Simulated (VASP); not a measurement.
# Ta3Sb (Pm-3n) in VASP: notebook

The runs below take Ta3Sb through single point, with r2SCAN.

Everything below comes from runs of VASP 6.6.1. Logs are shortened: lines on timing, memory, paths and dates and some standing lists are left out, and cuts for length are marked.

### Step 1. The cell of the first run

It takes space group Pm-3n (No. 223, cubic). The conventional cell has a = 5.162 Å, b = 5.162 Å, c = 5.162 Å, α = 90.00°, β = 90.00°, γ = 90.00°. Ta (site symmetry -4m2) has 10 Ta at 2.58 to 3.16 Å and 4 Sb at 2.89 Å within 3.4 Å. Within 3.8 Å of Sb (site symmetry m-3) lie 12 Ta at 2.89 Å.

### Step 2. Single point, r2SCAN (17.20 Å³/atom)

File POSCAR:

```
Ta3Sb
1.0
    5.1622193977      0.0000000000      0.0000000000
    0.0000000000      5.1622193977      0.0000000000
    0.0000000000      0.0000000000      5.1622193977
Ta Sb
6 2
Direct
    0.2500000000      0.0000000000      0.5000000000
    0.5000000000      0.7500000000      0.0000000000
    0.7500000000      0.0000000000      0.5000000000
    0.5000000000      0.2500000000      0.0000000000
    0.0000000000      0.5000000000      0.7500000000
    0.0000000000      0.5000000000      0.2500000000
    0.0000000000      0.0000000000      0.0000000000
    0.5000000000      0.5000000000      0.5000000000
```

File INCAR.step1:

```
ALGO     = Normal         # electronic algorithm
EDIFF    = 1E-4           # SCF threshold, eV
ENCUT    = 520            # plane-wave cutoff, eV
GGA      = PE             # functional
ISMEAR   = 0              # smearing method
LASPH    = True           # aspherical terms in the spheres
LCHARG   = False          # write CHGCAR
LREAL    = False          # projectors in reciprocal space
LWAVE    = True           # write WAVECAR
NBANDS   = 48             # bands
NELM     = 60             # most SCF steps
PREC     = Accurate       # precision mode
SIGMA    = 0.1            # smearing width, eV
```

File INCAR.step2:

```
ALGO     = Normal         # electronic algorithm
EDIFF    = 1E-7           # SCF threshold, eV
ENCUT    = 520            # plane-wave cutoff, eV
ISIF     = 2              # what is computed and relaxed
ISMEAR   = 0              # smearing method
ISTART   = 1            
LASPH    = True           # aspherical terms in the spheres
LCHARG   = False          # write CHGCAR
LMIXTAU  = True         
LREAL    = False          # projectors in reciprocal space
LWAVE    = False          # write WAVECAR
METAGGA  = R2SCAN         # meta-GGA
NBANDS   = 48             # bands
NELM     = 60             # most SCF steps
PREC     = Accurate       # precision mode
SIGMA    = 0.1            # smearing width, eV
```

File KPOINTS:

```
k-points
0
Gamma
  8 8 8
```

Potentials or basis: VASP PAW PBE potentials, release 64 (Ta_pv, Sb).

The run is started by

```sh
$ cat potpaw_PBE.64/Ta_pv/POTCAR potpaw_PBE.64/Sb/POTCAR > POTCAR
$ cp INCAR.step1 INCAR
$ mpirun -np 1 vasp_std > vasp.out
$ cp INCAR.step2 INCAR
$ mpirun -np 1 vasp_std > vasp.out
```

OUTCAR:

```text
EDIFF = 1E-7
   ENCUT = 520
   ISIF = 2
   ISMEAR = 0
   ISTART = 1
   LASPH = True
   LREAL = False
   METAGGA = R2SCAN
   NELM = 60
   PREC = Accurate

 ion  position               nearest neighbor table
   1  0.250  0.000  0.500-   3 2.58   3 2.58   8 2.89   7 2.89   8 2.89   7 2.89   4 3.16   2 3.16
                             4 3.16   5 3.16   5 3.16   6 3.16   6 3.16   2 3.16
   2  0.500  0.750  0.000-   4 2.58   4 2.58   8 2.89   8 2.89   7 2.89   7 2.89   1 3.16   1 3.16
                             3 3.16   5 3.16   6 3.16   5 3.16   6 3.16   3 3.16
   3  0.750  0.000  0.500-   1 2.58   1 2.58   8 2.89   7 2.89   8 2.89   7 2.89   4 3.16   2 3.16
                             4 3.16   5 3.16   5 3.16   6 3.16   6 3.16   2 3.16
   4  0.500  0.250  0.000-   2 2.58   2 2.58   8 2.89   8 2.89   7 2.89   7 2.89   3 3.16   1 3.16
                             3 3.16   5 3.16   6 3.16   5 3.16   6 3.16   1 3.16
   5  0.000  0.500  0.750-   6 2.58   6 2.58   8 2.89   7 2.89   7 2.89   8 2.89   3 3.16   4 3.16
                             1 3.16   3 3.16   1 3.16   2 3.16   4 3.16   2 3.16
   6  0.000  0.500  0.250-   5 2.58   5 2.58   8 2.89   7 2.89   7 2.89   8 2.89   3 3.16   4 3.16
                             1 3.16   3 3.16   1 3.16   2 3.16   4 3.16   2 3.16
   7  0.000  0.000  0.000-   1 2.89   2 2.89   3 2.89   4 2.89   5 2.89   6 2.89   1 2.89   3 2.89
                             5 2.89   6 2.89   2 2.89   4 2.89
   8  0.500  0.500  0.500-   1 2.89   2 2.89   3 2.89   4 2.89   5 2.89   6 2.89   2 2.89   4 2.89
                             1 2.89   3 2.89   5 2.89   6 2.89

  LATTYP: Found a simple cubic cell.
 ALAT       =     5.1622193977

  Lattice vectors:

 A1 = (   5.1622193977,   0.0000000000,   0.0000000000)
 A2 = (   0.0000000000,   5.1622193977,   0.0000000000)
 A3 = (   0.0000000000,   0.0000000000,   5.1622193977)

Analysis of symmetry for initial positions (statically):
=====================================================================
 Subroutine PRICEL returns:
 Original cell was already a primitive cell.

 Routine SETGRP: Setting up the symmetry group for a
 simple cubic supercell.

 Subroutine GETGRP returns: Found 48 space group operations
 (whereof 24 operations were pure point group operations)
 out of a pool of 48 trial point group operations.

The static configuration has the point symmetry T_h .
 The point group associated with its full space group is O_h .

Analysis of symmetry for dynamics (positions and initial velocities):
=====================================================================
 Subroutine PRICEL returns:
 Original cell was already a primitive cell.

 Routine SETGRP: Setting up the symmetry group for a
 simple cubic supercell.

 Subroutine GETGRP returns: Found 48 space group operations
 (whereof 24 operations were pure point group operations)
 out of a pool of 48 trial point group operations.

The dynamic configuration has the point symmetry T_h .
 The point group associated with its full space group is O_h .

 Subroutine INISYM returns: Found 48 space group operations
 (whereof 24 operations are pure point group operations),
 and found     1 'primitive' translations

----------------------------------------------------------------------------------------

                                     Primitive cell

  volume of cell :     137.5655

  direct lattice vectors                    reciprocal lattice vectors
     5.162219398  0.000000000  0.000000000     0.193715130  0.000000000  0.000000000
     0.000000000  5.162219398  0.000000000     0.000000000  0.193715130  0.000000000
     0.000000000  0.000000000  5.162219398     0.000000000  0.000000000  0.193715130

  length of vectors
     5.162219398  5.162219398  5.162219398     0.193715130  0.193715130  0.193715130

  position of ions in fractional coordinates (direct lattice)
     0.250000000  0.000000000  0.500000000
     0.500000000  0.750000000  0.000000000
     0.750000000  0.000000000  0.500000000
     0.500000000  0.250000000  0.000000000
     0.000000000  0.500000000  0.750000000
     0.000000000  0.500000000  0.250000000
     0.000000000  0.000000000  0.000000000
     0.500000000  0.500000000  0.500000000

  ion indices of the primitive-cell ions
   primitive index   ion index
                 1           1
                 2           2
                 3           3
                 4           4
                 5           5
                 6           6
                 7           7
                 8           8

----------------------------------------------------------------------------------------

 KPOINTS: k-points

Automatic generation of k-mesh.
 Grid dimensions read from file:
 generate k-points for:    8    8    8

 Generating k-lattice:

  Cartesian coordinates                     Fractional coordinates (reciprocal lattice)
     0.024214391  0.000000000  0.000000000     0.125000000  0.000000000  0.000000000
     0.000000000  0.024214391  0.000000000     0.000000000  0.125000000  0.000000000
     0.000000000  0.000000000  0.024214391     0.000000000  0.000000000  0.125000000

  Length of vectors
     0.024214391  0.024214391  0.024214391

  Shift w.r.t. Gamma in fractional coordinates (k-lattice)
     0.000000000  0.000000000  0.000000000

 Subroutine IBZKPT returns following result:
 ===========================================

 Found     35 irreducible k-points:

 Following reciprocal coordinates:
            Coordinates               Weight
  0.000000  0.000000  0.000000      1.000000
  0.125000  0.000000  0.000000      6.000000
  0.250000  0.000000  0.000000      6.000000
  0.375000  0.000000  0.000000      6.000000
  0.500000  0.000000  0.000000      3.000000
  0.125000  0.125000  0.000000     12.000000
[... 16 lines left out ...]
  0.375000  0.375000  0.125000     24.000000
  0.500000  0.375000  0.125000     24.000000
 [... further k-points ...]
   k-points           NKPTS =     35   k-points in BZ     NKDIM =     35   number of bands    NBANDS=     48
   number of dos      NEDOS =    301   number of ions     NIONS =      8
   total plane-waves  NPLWV =  64000
   dimension x,y,z NGX =    40 NGY =   40 NGZ =   40
   dimension x,y,z NGXF=    80 NGYF=   80 NGZF=   80
   ions per type =               6   2
   NGX,Y,Z   is equivalent  to a cutoff of  12.88, 12.88, 12.88 a.u.
   NGXF,Y,Z  is equivalent  to a cutoff of  25.76, 25.76, 25.76 a.u.
 SYSTEM =  unknown system
   PREC   = accura    normal or accurate (medium, high low for compatibility)
   ISTART =      1    job   : 0-new  1-cont  2-samecut
   ICHARG =      0    charge: 1-file 2-atom 10-const
   ISPIN  =      1    spin polarized calculation?
   LNONCOLLINEAR =      F non collinear calculations
   LSORBIT =      F    spin-orbit coupling
   LASPH  =      T    aspherical Exc in radial PAW
   ENCUT  =  520.0 eV  38.22 Ry    6.18 a.u.   9.60  9.60  9.60*2*pi/ulx,y,z
   NELM   =     60;   NELMIN=  2; NELMDL=  0     # of ELM steps
   EDIFF  = 0.1E-06   stopping-criterion for ELM
   LREAL  =      F    real-space projection
   EDIFFG = 0.1E-05   stopping-criterion for IOM
   NSW    =      0    number of steps for IOM
   IBRION =     -1    ionic relax: 0-MD 1-quasi-New 2-CG
   NFREE  =      0    steps in history (QN), initial steepest desc. (CG)
   ISIF   =      2    stress and relaxation
   ISYM   =      2    0-nonsym 1-usesym 2-fastsym
   POTIM  = 0.5000    time-step for ionic-motion
   TEBEG  =    0.0;   TEEND  =   0.0 temperature during run
   PSTRESS=    0.0 pullay stress
   NELECT =      76.0000    total number of electrons
   NUPDOWN=      -1.0000    fix difference up-down
   EMIN   =  10.00;   EMAX   =-10.00  energy-range for DOS
   EFERMI =   0.00;   METHOD = LEGACY
   ISMEAR =     0;   SIGMA  =   0.10  broadening in eV -4-tet -1-fermi 0-gaus
   EFERMI_NEDOS =   21; number of points for ismear=-14 and -15
   IALGO  =     38    algorithm
   IMIX   =      4    mixing-type and parameters
     AMIX     =   0.40;   BMIX     =  1.00
     AMIX_MAG =   1.60;   BMIX_MAG =  1.00
  volume/ion in A,a.u.               =      17.20       116.04
  Fermi-wavevector in a.u.,A,eV,Ry     =   1.343310  2.538488 24.551464  1.804482
  Thomas-Fermi vector in A             =   2.471394
   LORBIT       =      0    0 simple, 1 ext, 2 COOP (PROOUT), +10 PAW based schemes
   METAGGA = R2SCAN    functional components
   LHFCALC =     F    Hartree Fock is set to
   AEXX    =    0.0000 exact exchange contribution
   IVDW    =     0    specifies the selected vdW correction
   LEPSILON=     F    determine dielectric tensor
   LRPA    =     F    only Hartree local field effects (RPA)
 non-spin polarized calculation
 Gauss-broadening in eV      SIGMA  =   0.10
  energy-cutoff  :      520.00
  volume of cell :      137.57
 maximum number of plane-waves:      3755
 NGX is ok and might be reduce to    40
   NGX = 19   NGY = 19   NGZ = 19

 number of electron      76.0000013 magnetization

 Free energy of the ion-electron system (eV)
  ---------------------------------------------------
  ext. energy  EPLUGINS =         0.00000000
  ---------------------------------------------------
  free energy    TOTEN  =      -343.71504887 eV

  energy without entropy =     -343.69929673  energy(sigma->0) =     -343.70717280

 E-fermi :   8.3670     XC(G=0): -13.7814

 val. band max:        8.3575676578   @ k =   0.5000   0.3750   0.3750
 cond. band min:       8.3854070748   @ k =   0.5000   0.5000   0.3750
 fundamental gap:      0.0278394169
 Fermi energy:         8.3669988978

 k-point     1 :       0.0000    0.0000    0.0000
  band No.  band energies     occupation
      1     -27.8169      2.00000
      2     -27.8169      2.00000
      3     -27.6544      2.00000
      4     -27.0867      2.00000
      5     -27.0867      2.00000
      6     -27.0867      2.00000
[... 40 lines left out ...]
     47      13.2756      0.00000
     48      13.2756      0.00000

 k-point     2 :       0.1250    0.0000    0.0000
  band No.  band energies     occupation
      1     -27.8149      2.00000
      2     -27.7816      2.00000
      3     -27.6287      2.00000
      4     -27.0841      2.00000
      5     -27.0841      2.00000
      6     -27.0672      2.00000
[... 40 lines left out ...]
     47      13.0342      0.00000
     48      13.0688      0.00000

 k-point     3 :       0.2500    0.0000    0.0000
  band No.  band energies     occupation
      1     -27.8088      2.00000
      2     -27.7554      2.00000
      3     -27.4758      2.00000
      4     -27.0782      2.00000
      5     -27.0782      2.00000
      6     -27.0140      2.00000
[... 1060 lines left out ...]
     47      11.8778      0.00000
     48      12.3124      0.00000

 k-point    24 :       0.5000    0.3750    0.1250
  band No.  band energies     occupation
      1     -27.7212      2.00000
      2     -27.2328      2.00000
      3     -27.0196      2.00000
      4     -26.9787      2.00000
      5     -26.9360      2.00000
      6     -26.8672      2.00000
[... 40 lines left out ...]
     47      11.7818      0.00000
     48      12.2644      0.00000

 [... further k-points ...]

------------------------ aborting loop because EDIFF is reached ----------------------------------------

  FORCE on cell =-STRESS in cart. coord.  units (eV):
  Direction    XX          YY          ZZ          XY          YZ          ZX
  --------------------------------------------------------------------------------------
  -------------------------------------------------------------------------------------
  Total       12.8293710     12.8293710     12.8293710     -0.0000000      0.0000000      0.0000000
  in kB      149.4192562    149.4192562    149.4192562     -0.0000000      0.0000000      0.0000000
  external PRESSURE =     149.4192562 kB  Pullay stress =       0.0000000 kB

 VOLUME and BASIS-vectors are now :
 -----------------------------------------------------------------------------
  energy-cutoff  :      520.00
  volume of cell :      137.57
      direct lattice vectors                 reciprocal lattice vectors
     5.162219398  0.000000000  0.000000000     0.193715130  0.000000000  0.000000000
     0.000000000  5.162219398  0.000000000     0.000000000  0.193715130  0.000000000
     0.000000000  0.000000000  5.162219398     0.000000000  0.000000000  0.193715130

 POSITION                                       TOTAL-FORCE (eV/Angst)
 -----------------------------------------------------------------------------------
      1.29055      0.00000      2.58111        -0.000000      0.000000     -0.000000
      2.58111      3.87166      0.00000        -0.000000     -0.000000     -0.000000
      3.87166      0.00000      2.58111         0.000000     -0.000000      0.000000
      2.58111      1.29055      0.00000         0.000000      0.000000      0.000000
      0.00000      2.58111      3.87166         0.000000      0.000000     -0.000000
      0.00000      2.58111      1.29055        -0.000000     -0.000000      0.000000
      0.00000      0.00000      0.00000        -0.000000      0.000000     -0.000000
      2.58111      2.58111      2.58111        -0.000000      0.000000     -0.000000
 -----------------------------------------------------------------------------------
    total drift:                               -0.000000     -0.000000      0.000000

  FREE ENERGIE OF THE ION-ELECTRON SYSTEM (eV)
  ---------------------------------------------------
  free  energy   TOTEN  =      -343.7150488732 eV

  energy  without entropy=     -343.6992967323  energy(sigma->0) =     -343.70717280
```

It took 9.8 min on 1 thread of Intel Xeon 8259CL, shared host; peak memory 0.37 GiB.

Results:

```yaml
Free_energy: -343.7150 eV
Pressure: 14.9 GPa
Band_gap_on_the_k_mesh: zero (bands 38 and 39 overlap by 0.69 eV)
```

Caveat: the cell stands under pressure; the PAW data sets were made with another functional, which shifts forces and pressure a little; spin-orbit coupling is left out, which moves the levels of the heavy elements.

### Step 3. Single point, r2SCAN (17.74 Å³/atom)

This run uses another cell than the first one, of 17.74 Å³/atom.

POSCAR, as its differences from that of step 2:

```diff
@@ -2,5 +2,5 @@
 1.0
-    5.1622193977      0.0000000000      0.0000000000
-    0.0000000000      5.1622193977      0.0000000000
-    0.0000000000      0.0000000000      5.1622193977
+    5.2165625428      0.0000000000      0.0000000000
+    0.0000000000      5.2165625428      0.0000000000
+    0.0000000000      0.0000000000      5.2165625428
 Ta Sb
```

File INCAR.step1:

```
SYSTEM = Ta3Sb
PREC = Accurate
ENCUT = 520
ISMEAR = 0
SIGMA = 0.1
LREAL = .False.
LASPH = .True.
NELM = 60
NBANDS = 48
GGA = PE
ALGO = Normal
EDIFF = 1E-4
LWAVE = .True.
LCHARG = .False.
```

File INCAR.step2:

```
SYSTEM = Ta3Sb
PREC = Accurate
ENCUT = 520
EDIFF = 1E-7
ISMEAR = 0
SIGMA = 0.1
LREAL = .False.
LASPH = .True.
NELM = 60
ALGO = Normal
ISIF = 2
LWAVE = .False.
LCHARG = .False.
METAGGA = R2SCAN
LMIXTAU = .True.
NBANDS = 48
ISTART = 1
```

File KPOINTS:

```
Automatic mesh
0
Gamma
  8 8 8
  0 0 0
```

Potentials or basis: VASP PAW PBE potentials, release 64 (Ta_pv, Sb).

The run is started by

```sh
$ cat potpaw_PBE.64/Ta_pv/POTCAR potpaw_PBE.64/Sb/POTCAR > POTCAR
$ cp INCAR.step1 INCAR
$ mpirun -np 1 vasp_std > vasp.out
$ cp INCAR.step2 INCAR
$ mpirun -np 1 vasp_std > vasp.out
```

It took 11 min on 1 thread of Intel Xeon 8259CL, shared host; peak memory 0.37 GiB.

The run converged. Its results:

- Free energy: -344.0171 eV
- Pressure: 7.3 GPa
- Band gap on the k mesh: zero (bands 38 and 39 overlap by 0.67 eV)

Levels at points of the mesh, in eV from the Fermi level:
| k point | band 34 | band 35 | band 36 | band 37 | band 38 | band 39 | band 40 | band 41 | band 42 | band 43 |
| --- | --- | --- | --- | --- | --- | --- | --- | --- | --- | --- |
| (0.00, 0.00, 0.00) | -1.18 | -1.18 | -1.18 | -0.29 | -0.29 | 0.49 | 3.09 | 3.09 | 3.09 | 3.11 |
| (0.50, 0.00, 0.00) | -1.65 | -1.41 | -1.41 | -1.10 | -1.10 | 1.65 | 1.65 | 2.63 | 2.63 | 2.95 |
| (0.50, 0.50, 0.00) | -0.30 | -0.30 | 0.08 | 0.08 | 0.45 | 0.45 | 0.48 | 0.56 | 0.73 | 1.38 |
| (0.50, 0.50, 0.50) | -0.25 | -0.25 | -0.25 | -0.25 | -0.25 | -0.21 | -0.21 | -0.21 | -0.21 | 3.07 |

Caveat: the cell stands under pressure; the PAW data sets were made with another functional, which shifts forces and pressure a little; spin-orbit coupling is left out, which moves the levels of the heavy elements.

The gap in the log of VASP goes by the Fermi energy; the results here count the filled bands.